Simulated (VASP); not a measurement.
# FeH2Se2 (C2) in VASP: single point with PBE+D3(BJ)

Aim: the single point of FeH2Se2 with PBE+D3(BJ).

Program: VASP 6.6.1. These are calculated values, not measurements. Logs are shortened: lines on timing, memory, paths and dates and some standing lists are left out, and cuts for length are marked.

## (1) The cell of the first run

It takes space group C2 (No. 5, monoclinic). The conventional cell has a = 6.659 Å, b = 3.842 Å, c = 5.391 Å, α = 90.00°, β = 96.50°, γ = 90.00°. Fe (site symmetry 2) is surrounded by 6 Se at 2.51 to 2.80 Å. H (site symmetry 1) is surrounded by 1 Se at 1.35 Å. Se (site symmetry 1) has 1 H at 1.35 Å as nearest neighbours.

The cell comes from a database or a generator and needn't be the stable form of this composition.

## (2) Single point, PBE+D3(BJ), collinear spin, typed start (O replaced by Se, lengths x 1.199, strained and moved within the space group)

The input, INCAR:

```
ALGO = Normal
EDIFF = 1E-6
ENCUT = 520
GGA = PE
ISIF = 2
ISMEAR = 0
ISPIN = 2
IVDW = 12
LASPH = True
LCHARG = False
LMAXMIX = 4
LORBIT = 11
LREAL = False
LWAVE = False
MAGMOM = 4 0 0 0 0
NBANDS = 23
NELM = 150
PREC = Accurate
SIGMA = 0.1
```

The input, KPOINTS:

```
k-points
0
Gamma
  6 6 4
```

The input, POSCAR:

```
FeH2Se2
1.0
    3.3293203275     -1.9211006775     -0.0343998463
    3.3293203275      1.9211006775     -0.0343998463
   -0.5553461448      0.0000000000      5.3627767799
Fe H Se
1 2 2
Direct
    0.0427480570      0.9572519430      0.0000000000
    0.4628768745      0.1582135594      0.5135004404
    0.8417864406      0.5371231255      0.4864995596
    0.2923209051      0.2809172773      0.7359626722
    0.7190827227      0.7076790949      0.2640373278
```

Potentials or basis: VASP PAW PBE potentials, release 64 (Fe, H, Se).

Launch:

```bash
cat potpaw_PBE.64/Fe/POTCAR potpaw_PBE.64/H/POTCAR potpaw_PBE.64/Se/POTCAR > POTCAR
mpirun -np 1 vasp_std > vasp.out
```

OUTCAR:

```text
EDIFF = 1E-6
   ENCUT = 520
   GGA = PE
   ISIF = 2
   ISMEAR = 0
   ISPIN = 2
   IVDW = 12
   LASPH = True
   LORBIT = 11
   LREAL = False
   NELM = 150
   PREC = Accurate
 IVDW          = 12

 ion  position               nearest neighbor table
   1  0.043  0.957  0.000-   4 2.51   5 2.51   5 2.60   4 2.60   5 2.80   4 2.80
   2  0.463  0.158  0.514-   4 1.35
   3  0.842  0.537  0.486-   5 1.35
   4  0.292  0.281  0.736-   2 1.35   1 2.51   1 2.60   1 2.80
   5  0.719  0.708  0.264-   3 1.35   1 2.51   1 2.60   1 2.80

  LATTYP: Found a base centered monoclinic cell.
 ALAT       =     6.6589960782
 B/A-ratio  =     0.5769940859
 C/A-ratio  =     0.8096497834
 COS(beta)  =    -0.1132762666

  Lattice vectors:

 A1 = (   3.3293203275,  -1.9211006775,  -0.0343998463)
 A2 = (   3.3293203275,   1.9211006775,  -0.0343998463)
 A3 = (  -0.5553461448,   0.0000000000,   5.3627767799)

Analysis of symmetry for initial positions (statically):
=====================================================================
 Subroutine PRICEL returns:
 Original cell was already a primitive cell.

 Routine SETGRP: Setting up the symmetry group for a
 base centered monoclinic supercell.

 Subroutine GETGRP returns: Found  2 space group operations
 (whereof  2 operations were pure point group operations)
 out of a pool of  4 trial point group operations.

The static configuration has the point symmetry C_2 .

Analysis of symmetry for dynamics (positions and initial velocities):
=====================================================================
 Subroutine PRICEL returns:
 Original cell was already a primitive cell.

 Routine SETGRP: Setting up the symmetry group for a
 base centered monoclinic supercell.

 Subroutine GETGRP returns: Found  2 space group operations
 (whereof  2 operations were pure point group operations)
 out of a pool of  4 trial point group operations.

The dynamic configuration has the point symmetry C_2 .

Analysis of structural, dynamic, and magnetic symmetry:
=====================================================================
 Subroutine PRICEL returns:
 Original cell was already a primitive cell.

 Routine SETGRP: Setting up the symmetry group for a
 base centered monoclinic supercell.

 Subroutine GETGRP returns: Found  2 space group operations
 (whereof  2 operations were pure point group operations)
 out of a pool of  4 trial point group operations.

The overall configuration has the point symmetry C_2 .

 Subroutine INISYM returns: Found  2 space group operations
 (whereof  2 operations are pure point group operations),
 and found     1 'primitive' translations

----------------------------------------------------------------------------------------

                                     Primitive cell

  volume of cell :      68.5268

  direct lattice vectors                    reciprocal lattice vectors
     3.329320328 -1.921100677 -0.034399846     0.150341665 -0.260267463  0.015568738
     3.329320328  1.921100677 -0.034399846     0.150341665  0.260267463  0.015568738
    -0.555346145  0.000000000  5.362776780     0.001928751  0.000000000  0.186670295

  length of vectors
     3.843980360  3.843980360  5.391454732     0.300972016  0.300972016  0.186680259

  position of ions in fractional coordinates (direct lattice)
     0.042748057  0.957251943  0.000000000
     0.462876874  0.158213559  0.513500440
     0.841786441  0.537123126  0.486499560
     0.292320905  0.280917277  0.735962672
     0.719082723  0.707679095  0.264037328

  ion indices of the primitive-cell ions
   primitive index   ion index
                 1           1
                 2           2
                 3           3
                 4           4
                 5           5

----------------------------------------------------------------------------------------

 KPOINTS: k-points

Automatic generation of k-mesh.
[... 23 lines left out ...]
  0.000000  0.000000  0.000000      1.000000
  0.166667 -0.000000  0.000000      4.000000
  0.333333 -0.000000  0.000000      4.000000
  0.500000  0.000000  0.000000      2.000000
  0.166667  0.166667  0.000000      2.000000
  0.333333  0.166667  0.000000      4.000000
[... 16 lines left out ...]
 -0.333333  0.166667  0.250000      4.000000
 -0.166667  0.166667  0.250000      4.000000
 [... further k-points ...]
   k-points           NKPTS =     47   k-points in BZ     NKDIM =     47   number of bands    NBANDS=     23
   number of dos      NEDOS =    301   number of ions     NIONS =      5
   total plane-waves  NPLWV =  36000
   dimension x,y,z NGX =    30 NGY =   30 NGZ =   40
   dimension x,y,z NGXF=    60 NGYF=   60 NGZF=   80
   ions per type =               1   2   2
   NGX,Y,Z   is equivalent  to a cutoff of  12.97, 12.97, 12.33 a.u.
   NGXF,Y,Z  is equivalent  to a cutoff of  25.95, 25.95, 24.67 a.u.
 SYSTEM =  unknown system
   PREC   = accura    normal or accurate (medium, high low for compatibility)
   ISTART =      0    job   : 0-new  1-cont  2-samecut
   ICHARG =      2    charge: 1-file 2-atom 10-const
   ISPIN  =      2    spin polarized calculation?
   LNONCOLLINEAR =      F non collinear calculations
   LSORBIT =      F    spin-orbit coupling
   LASPH  =      T    aspherical Exc in radial PAW
   ENCUT  =  520.0 eV  38.22 Ry    6.18 a.u.   7.15  7.15 10.02*2*pi/ulx,y,z
   NELM   =    150;   NELMIN=  2; NELMDL= -5     # of ELM steps
   EDIFF  = 0.1E-05   stopping-criterion for ELM
   LREAL  =      F    real-space projection
   EDIFFG = 0.1E-04   stopping-criterion for IOM
   NSW    =      0    number of steps for IOM
   IBRION =     -1    ionic relax: 0-MD 1-quasi-New 2-CG
   NFREE  =      0    steps in history (QN), initial steepest desc. (CG)
   ISIF   =      2    stress and relaxation
   ISYM   =      2    0-nonsym 1-usesym 2-fastsym
   POTIM  = 0.5000    time-step for ionic-motion
   TEBEG  =    0.0;   TEEND  =   0.0 temperature during run
   PSTRESS=    0.0 pullay stress
   NELECT =      22.0000    total number of electrons
   NUPDOWN=      -1.0000    fix difference up-down
   EMIN   =  10.00;   EMAX   =-10.00  energy-range for DOS
   EFERMI =   0.00;   METHOD = LEGACY
   ISMEAR =     0;   SIGMA  =   0.10  broadening in eV -4-tet -1-fermi 0-gaus
   EFERMI_NEDOS =   21; number of points for ismear=-14 and -15
   IALGO  =     38    algorithm
   IMIX   =      4    mixing-type and parameters
     AMIX     =   0.40;   BMIX     =  1.00
     AMIX_MAG =   1.60;   BMIX_MAG =  1.00
  volume/ion in A,a.u.               =      13.71        92.49
  Fermi-wavevector in a.u.,A,eV,Ry     =   1.120974  2.118334 17.096847  1.256583
  Thomas-Fermi vector in A             =   2.257624
   LORBIT       =     11    0 simple, 1 ext, 2 COOP (PROOUT), +10 PAW based schemes
   GGA     = PE    functional components
   LHFCALC =     F    Hartree Fock is set to
   AEXX    =    0.0000 exact exchange contribution
   IVDW    =    12    specifies the selected vdW correction
   LEPSILON=     F    determine dielectric tensor
   LRPA    =     F    only Hartree local field effects (RPA)
 spin polarized calculation
 Gauss-broadening in eV      SIGMA  =   0.10
  energy-cutoff  :      520.00
  volume of cell :       68.53
 maximum number of plane-waves:      1862
 NGX is ok and might be reduce to    30
   NGX = 15   NGY = 15   NGZ = 21

 number of electron      21.9999998 magnetization       3.8182761

 Free energy of the ion-electron system (eV)
  ---------------------------------------------------
  ext. energy  EPLUGINS =         0.00000000
  ---------------------------------------------------
  free energy    TOTEN  =       -19.89637044 eV

  energy without entropy =      -19.87698319  energy(sigma->0) =      -19.88667681

 E-fermi :   4.0928     XC(G=0):  -9.9710

 val. band max:        4.0883085945   @ k =   0.1667  -0.0000   0.0000
 cond. band min:       4.0966766391   @ k =  -0.1667   0.0000   0.2500
 fundamental gap:      0.0083680447
 Fermi energy:         4.0927758881

 spin component 1

 k-point     1 :       0.0000    0.0000    0.0000
  band No.  band energies     occupation
      1     -11.9737      1.00000
      2      -9.1411      1.00000
      3      -4.3509      1.00000
      4      -1.8376      1.00000
      5      -0.1607      1.00000
      6       0.5478      1.00000
[... 613 lines left out ...]
     22      15.0063      0.00000
     23      15.7091      0.00000

 [... further k-points ...]

 spin component 2

 k-point     1 :       0.0000    0.0000    0.0000
  band No.  band energies     occupation
      1     -11.7885      1.00000
      2      -8.9610      1.00000
      3      -4.1053      1.00000
      4      -1.5691      1.00000
      5       1.5675      1.00000
      6       1.9795      1.00000
[... 613 lines left out ...]
     22      15.3555      0.00000
     23      16.0484      0.00000

 [... further k-points ...]

------------------------ aborting loop because EDIFF is reached ----------------------------------------

 Edisp (eV)   -1.35952

 E8    (eV) :    -0.5403

  FORCE on cell =-STRESS in cart. coord.  units (eV):
  Direction    XX          YY          ZZ          XY          YZ          ZX
  --------------------------------------------------------------------------------------
  -------------------------------------------------------------------------------------
  Total       0.32732     3.08395    12.31791     0.00000     0.00000    -1.92010
  in kB       7.65274    72.10372   287.99648     0.00000     0.00000   -44.89246
  external pressure =      122.58 kB  Pullay stress =        0.00 kB

 VOLUME and BASIS-vectors are now :
 -----------------------------------------------------------------------------
  energy-cutoff  :      520.00
  volume of cell :       68.53
      direct lattice vectors                 reciprocal lattice vectors
     3.329320328 -1.921100677 -0.034399846     0.150341665 -0.260267463  0.015568738
     3.329320328  1.921100677 -0.034399846     0.150341665  0.260267463  0.015568738
    -0.555346145  0.000000000  5.362776780     0.001928751  0.000000000  0.186670295

 POSITION                                       TOTAL-FORCE (eV/Angst)
 -----------------------------------------------------------------------------------
      3.32932      1.75685     -0.03440        -0.000000      0.050039     -0.000000
      1.78264     -0.58529      2.73242         0.958268     -1.463485     -3.397732
      4.32066     -0.58529      2.56155        -0.958268     -1.463485      3.397732
      1.49978     -0.02191      3.92708        -0.222044      1.438465      5.761905
      4.60352     -0.02191      1.36689         0.222044      1.438465     -5.761905
 -----------------------------------------------------------------------------------
    total drift:                                0.000000     -0.000579      0.000000

  FREE ENERGIE OF THE ION-ELECTRON SYSTEM (eV)
  ---------------------------------------------------
  free  energy   TOTEN  =       -21.2558882266 eV

  energy  without entropy=      -21.2365009726  energy(sigma->0) =      -21.24619460

 total charge

# of ion       s       p       d       tot
------------------------------------------
    1        0.310   0.315   6.108   6.733
    2        0.595   0.054   0.000   0.650
    3        0.595   0.054   0.000   0.650
    4        1.451   2.510   0.078   4.039
    5        1.451   2.510   0.078   4.039
--------------------------------------------------
tot          4.404   5.442   6.264  16.110

 magnetization (x)

# of ion       s       p       d       tot
------------------------------------------
    1        0.030   0.028   3.221   3.279
    2        0.007   0.004   0.000   0.011
    3        0.007   0.004   0.000   0.011
    4        0.020   0.126   0.005   0.150
    5        0.020   0.126   0.005   0.150
--------------------------------------------------
tot          0.085   0.287   3.230   3.601
```

Wall time 4.1 min (1 thread of AMD EPYC 7R13 (Zen 3), shared host); peak memory 0.27 GiB.

What came out:

| Property | Result |
| --- | --- |
| Free energy | -21.2559 eV |
| Pressure | 12.3 GPa |
| Largest force | 5.943 eV/Å |
| Band gap on the k mesh | none (metal or under the smearing width) |
| Net moment | 3.82 μB per cell |
| Site moments | Fe +3.28; H +0.01; Se +0.15 μB |
| Valence electrons inside the program's atomic spheres | Fe 6.73; H 0.65; Se 4.04 |
| Dispersion energy per atom | -0.272 eV |

Forces in eV/Å, atoms in the order of the input:
```
Fe   0.000  0.050  0.000
H    0.958 -1.463 -3.398
H   -0.958 -1.463  3.398
Se  -0.222  1.438  5.762
Se   0.222  1.438 -5.762
```

Levels at points of the mesh, in eV from the Fermi level:
Spin up:
| k point | band 9 | band 10 | band 11 | band 12 | band 13 | band 14 | band 15 | band 16 | band 17 | band 18 |
| --- | --- | --- | --- | --- | --- | --- | --- | --- | --- | --- |
| (0.00, 0.00, 0.00) | -2.84 | -1.38 | -0.92 | -0.61 | 0.25 | 2.97 | 3.15 | 5.80 | 5.99 | 6.50 |
| (0.50, 0.00, 0.00) | -2.88 | -2.85 | -2.47 | -1.95 | -0.10 | 3.97 | 4.47 | 4.76 | 6.28 | 8.18 |
| (0.50, 0.50, 0.00) | -3.03 | -2.73 | -2.70 | -1.21 | 0.07 | 2.57 | 3.84 | 4.10 | 4.56 | 8.29 |
| (0.00, 0.00, 0.50) | -2.87 | -2.21 | -1.17 | -0.19 | 0.04 | 3.71 | 3.97 | 5.30 | 6.30 | 6.49 |
| (0.50, 0.00, 0.50) | -2.87 | -2.73 | -1.70 | -0.98 | -0.44 | 2.39 | 3.70 | 4.00 | 5.41 | 8.72 |
| (0.50, 0.50, 0.50) | -2.81 | -2.80 | -2.19 | -1.89 | -1.53 | 3.44 | 4.14 | 5.41 | 7.33 | 8.08 |
Spin down:
| k point | band 6 | band 7 | band 8 | band 9 | band 10 | band 11 | band 12 | band 13 |
| --- | --- | --- | --- | --- | --- | --- | --- | --- |
| (0.00, 0.00, 0.00) | -2.11 | -1.00 | -0.68 | -0.28 | -0.18 | 0.28 | 0.48 | 2.04 |
| (0.50, 0.00, 0.00) | -3.74 | -2.74 | -2.54 | -0.43 | 0.15 | 0.44 | 0.99 | 1.81 |
| (0.50, 0.50, 0.00) | -3.10 | -2.53 | -1.97 | -0.49 | 0.12 | 0.22 | 1.06 | 1.73 |
| (0.00, 0.00, 0.50) | -2.65 | -2.30 | -1.10 | -0.23 | -0.12 | 0.05 | 1.69 | 1.76 |
| (0.50, 0.00, 0.50) | -2.87 | -2.58 | -1.47 | -0.59 | 0.15 | 0.47 | 1.24 | 1.61 |
| (0.50, 0.50, 0.50) | -4.07 | -2.55 | -2.11 | -0.18 | 0.11 | 0.25 | 0.39 | 1.42 |

Caveat: a cell with one magnetic atom can't hold antiferromagnetic order, which such compounds often take; pairwise dispersion overbinds metals, which lowers pressure and volume; forces of over 1 eV/Å show positions far from the minimum, so gaps and moduli don't describe the material at rest.
